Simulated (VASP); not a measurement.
# RbMnBr3 (P6_3/mmc) in VASP: single point with PBEsol+U

Aim: the single point of RbMnBr3 with PBEsol+U.

All numbers are computed with VASP 6.6.1; they aren't measurements. Logs are shortened: lines on timing, memory, paths and dates and some standing lists are left out, and cuts for length are marked.

## 1. The cell of the first run

The structure is hexagonal, space group P6_3/mmc (No. 194). Conventional cell: a = 7.560 Å, b = 7.560 Å, c = 6.350 Å, α = 90.00°, β = 90.00°, γ = 120.00°. Within 5.0 Å of Rb (site symmetry -6m2) lie 12 Br at 3.78 to 3.87 Å and 6 Mn at 4.64 Å. Mn (site symmetry -3m) has 6 Br at 2.68 Å and 2 Mn at 3.17 Å within 3.5 Å. Br (site symmetry mm2) has 2 Mn at 2.68 Å within 3.5 Å.

## 2. Single point, PBEsol+U, collinear spin, antiferromagnetic start

File INCAR:

```
SYSTEM = RbMnBr3
PREC = Accurate
ENCUT = 520
EDIFF = 1E-6
ISMEAR = 0
SIGMA = 0.05
LREAL = .False.
LASPH = .True.
NELM = 150
ALGO = Normal
ISIF = 2
LWAVE = .False.
LCHARG = .False.
ISPIN = 2
MAGMOM = 0 0 5 -5 0 0 0 0 0 0
LORBIT = 11
LMAXMIX = 4
LDAU = .True.
LDAUTYPE = 2
LDAUL = -1 2 -1
LDAUU = 0 5 0
LDAUJ = 0 0 0
LDAUPRINT = 1
GGA = PS
NBANDS = 58
```

File KPOINTS:

```
regular mesh
0
Gamma
  3 3 3
  0 0 0
```

File POSCAR:

```
RbMnBr3
1.0
    7.5599990500      0.0000000000      0.0000000000
   -3.7799995300      6.5471512300      0.0000000000
    0.0000000000      0.0000000000      6.3499999500
Rb Mn Br
2 2 6
Direct
    0.3333333333      0.6666666667      0.7500000000
    0.6666666667      0.3333333333      0.2500000000
    0.0000000000      0.0000000000      0.0000000000
    0.0000000000      0.0000000000      0.5000000000
    0.1650000000      0.3300000000      0.2500000000
    0.8350000000      0.1650000000      0.7500000000
    0.6700000000      0.8350000000      0.2500000000
    0.8350000000      0.6700000000      0.7500000000
    0.1650000000      0.8350000000      0.2500000000
    0.3300000000      0.1650000000      0.7500000000
```

Potentials or basis: VASP PAW PBE potentials, release 64 (Rb_sv, Mn_pv, Br).

The run is started by

```console
cat potpaw_PBE.64/Rb_sv/POTCAR potpaw_PBE.64/Mn_pv/POTCAR potpaw_PBE.64/Br/POTCAR > POTCAR
mpirun -np 1 vasp_std > vasp.out
```

OUTCAR:

```text
SYSTEM = RbMnBr3
   PREC = Accurate
   ENCUT = 520
   EDIFF = 1E-6
   ISMEAR = 0
   LREAL = .False.
   LASPH = .True.
   NELM = 150
   ISIF = 2
   ISPIN = 2
   LORBIT = 11
   GGA = PS

 ion  position               nearest neighbor table
   1  0.333  0.667  0.750-   6 3.78   6 3.78   8 3.78   8 3.78  10 3.78  10 3.78   7 3.87   7 3.87
                             5 3.87   5 3.87   9 3.87   9 3.87   2 5.40   2 5.40   2 5.40   2 5.40
   2  0.667  0.333  0.250-   9 3.78   9 3.78   5 3.78   5 3.78   7 3.78   7 3.78  10 3.87  10 3.87
                             8 3.87   8 3.87   6 3.87   6 3.87   1 5.40   1 5.40   1 5.40   1 5.40
   3  0.000  0.000  0.000-   7 2.68  10 2.68   8 2.68   5 2.68   9 2.68   6 2.68   4 3.17   4 3.17

   4  0.000  0.000  0.500-   7 2.68  10 2.68   8 2.68   5 2.68   9 2.68   6 2.68   3 3.17   3 3.17

   5  0.165  0.330  0.250-   3 2.68   4 2.68   2 3.78   2 3.78   1 3.87   1 3.87
   6  0.835  0.165  0.750-   3 2.68   4 2.68   1 3.78   1 3.78   2 3.87   2 3.87
   7  0.670  0.835  0.250-   3 2.68   4 2.68   2 3.78   2 3.78   1 3.87   1 3.87
   8  0.835  0.670  0.750-   3 2.68   4 2.68   1 3.78   1 3.78   2 3.87   2 3.87
   9  0.165  0.835  0.250-   3 2.68   4 2.68   2 3.78   2 3.78   1 3.87   1 3.87
  10  0.330  0.165  0.750-   3 2.68   4 2.68   1 3.78   1 3.78   2 3.87   2 3.87

  LATTYP: Found a hexagonal cell.
 ALAT       =     7.5599990500
 C/A-ratio  =     0.8399471889

  Lattice vectors:

 A1 = (   7.5599990500,   0.0000000000,   0.0000000000)
 A2 = (  -3.7799995300,   6.5471512300,   0.0000000000)
 A3 = (   0.0000000000,   0.0000000000,   6.3499999500)

Analysis of symmetry for initial positions (statically):
=====================================================================
 Subroutine PRICEL returns:
 Original cell was already a primitive cell.

 Routine SETGRP: Setting up the symmetry group for a
 hexagonal supercell.

 Subroutine GETGRP returns: Found 24 space group operations
 (whereof 12 operations were pure point group operations)
 out of a pool of 24 trial point group operations.

The static configuration has the point symmetry D_3d.
 The point group associated with its full space group is D_6h.

Analysis of symmetry for dynamics (positions and initial velocities):
=====================================================================
 Subroutine PRICEL returns:
 Original cell was already a primitive cell.

 Routine SETGRP: Setting up the symmetry group for a
 hexagonal supercell.

 Subroutine GETGRP returns: Found 24 space group operations
 (whereof 12 operations were pure point group operations)
 out of a pool of 24 trial point group operations.

The dynamic configuration has the point symmetry D_3d.
 The point group associated with its full space group is D_6h.

Analysis of structural, dynamic, and magnetic symmetry:
=====================================================================
 Subroutine PRICEL returns:
[... 241 lines left out ...]
      4     -44.1296      1.00000
      5     -44.0889      1.00000
      6     -44.0889      1.00000
[... 337 lines left out ...]
     54       7.0815      0.00000
     55       7.2802      0.00000
 Fermi energy:         0.4497476731

 spin component 2

 k-point     1 :       0.0000    0.0000    0.0000
  band No.  band energies     occupation
      1     -48.9927      1.00000
      2     -48.9668      1.00000
      3     -48.9668      1.00000
      4     -44.1296      1.00000
      5     -44.0889      1.00000
      6     -44.0889      1.00000
[... 337 lines left out ...]
     54       7.0815      0.00000
     55       7.2802      0.00000
 [bands above 55 left out]

------------------------ aborting loop because EDIFF is reached ----------------------------------------

  FORCE on cell =-STRESS in cart. coord.  units (eV):
  Direction    XX          YY          ZZ          XY          YZ          ZX
  --------------------------------------------------------------------------------------
  -------------------------------------------------------------------------------------
  Total       -0.8774709     -0.8774709      0.8422778      0.0000000      0.0000000      0.0000000
  in kB       -4.4729645     -4.4729645      4.2935653      0.0000000      0.0000000      0.0000000
  external PRESSURE =      -1.5507879 kB  Pullay stress =       0.0000000 kB

 VOLUME and BASIS-vectors are now :
 -----------------------------------------------------------------------------
  energy-cutoff  :      520.00
  volume of cell :      314.30
      direct lattice vectors                 reciprocal lattice vectors
     7.559999050  0.000000000  0.000000000     0.132275149  0.076369093  0.000000000
    -3.779999530  6.547151230  0.000000000     0.000000000  0.152738186  0.000000000
     0.000000000  0.000000000  6.349999950     0.000000000  0.000000000  0.157480316

 POSITION                                       TOTAL-FORCE (eV/Angst)
 -----------------------------------------------------------------------------------
     -0.00000      4.36477      4.76250        -0.000000      0.000000      0.000000
      3.78000      2.18238      1.58750        -0.000000      0.000000      0.000000
      0.00000      0.00000      0.00000        -0.000000      0.000000     -0.000000
      0.00000      0.00000      3.17500        -0.000000      0.000000     -0.000000
     -0.00000      2.16056      1.58750         0.000000     -0.002272      0.000000
      5.68890      1.08028      4.76250         0.001967     -0.001136     -0.000000
      1.90890      5.46687      1.58750         0.001967      0.001136     -0.000000
      3.78000      4.38659      4.76250        -0.000000      0.002272     -0.000000
     -1.90890      5.46687      1.58750        -0.001967      0.001136     -0.000000
      1.87110      1.08028      4.76250        -0.001967     -0.001136     -0.000000
 -----------------------------------------------------------------------------------
    total drift:                               -0.000000      0.000000     -0.000000

  FREE ENERGIE OF THE ION-ELECTRON SYSTEM (eV)
  ---------------------------------------------------
  free  energy   TOTEN  =       -41.5098266565 eV

  energy  without entropy=      -41.5098266565  energy(sigma->0) =      -41.50982666

 total charge

# of ion       s       p       d       tot
------------------------------------------
    1        1.932   5.352   0.012   7.296
    2        1.932   5.352   0.012   7.296
    3        0.211   6.165   4.896  11.272
    4        0.211   6.165   4.896  11.272
    5        1.601   3.259   0.011   4.871
    6        1.601   3.259   0.011   4.871
    7        1.601   3.259   0.011   4.871
    8        1.601   3.259   0.011   4.871
    9        1.601   3.259   0.011   4.871
   10        1.601   3.259   0.011   4.871
--------------------------------------------------
tot         13.891  42.584   9.884  66.359

 magnetization (x)

# of ion       s       p       d       tot
------------------------------------------
    1        0.000   0.000   0.000   0.000
    2        0.000   0.000   0.000   0.000
    3        0.032   0.029   4.544   4.605
    4       -0.032  -0.029  -4.544  -4.605
    5        0.000   0.000   0.000   0.000
    6        0.000   0.000   0.000   0.000
    7        0.000   0.000   0.000   0.000
    8        0.000   0.000   0.000   0.000
    9        0.000   0.000   0.000   0.000
   10        0.000   0.000   0.000   0.000
--------------------------------------------------
tot         -0.000   0.000  -0.000  -0.000
```

It took 6.4 min on 1 thread of Intel Xeon Platinum 8175M at 2.50GHz (Skylake/Cascade Lake), shared host; peak memory 0.6 GiB.

What came out:

* Free energy: -41.5098 eV
* Pressure: -0.2 GPa
* Band gap on the k mesh: 3.56 eV, indirect (least direct gap 3.57 eV)
* Net moment: 0.00 μB per cell
* Site moments: Rb +0.00; Mn +4.61, -4.61; Br +0.00 μB
* Valence electrons inside the program's atomic spheres: Rb 7.30; Mn 11.27; Br 4.87

Forces in eV/Å, atoms in the order of the input:
```
Rb   0.000  0.000  0.000
Rb   0.000  0.000  0.000
Mn   0.000  0.000  0.000
Mn   0.000  0.000  0.000
Br   0.000 -0.002  0.000
Br   0.002 -0.001  0.000
Br   0.002  0.001  0.000
Br   0.000  0.002  0.000
Br  -0.002  0.001  0.000
Br  -0.002 -0.001  0.000
```

Eigenvalues of the final occupation matrices:
| site | spin | trace | eigenvalues |
| --- | --- | --- | --- |
| site 3 d | 1 | 4.73 | 0.93 0.94 0.94 0.96 0.96 |
| site 3 d | 2 | 0.18 | 0.01 0.01 0.02 0.07 0.07 |
| site 4 d | 1 | 0.18 | 0.01 0.01 0.02 0.07 0.07 |
| site 4 d | 2 | 4.73 | 0.93 0.94 0.94 0.96 0.96 |

Caveat: the PAW data sets were made with another functional, which shifts forces and pressure a little. A k mesh can miss the band edges.
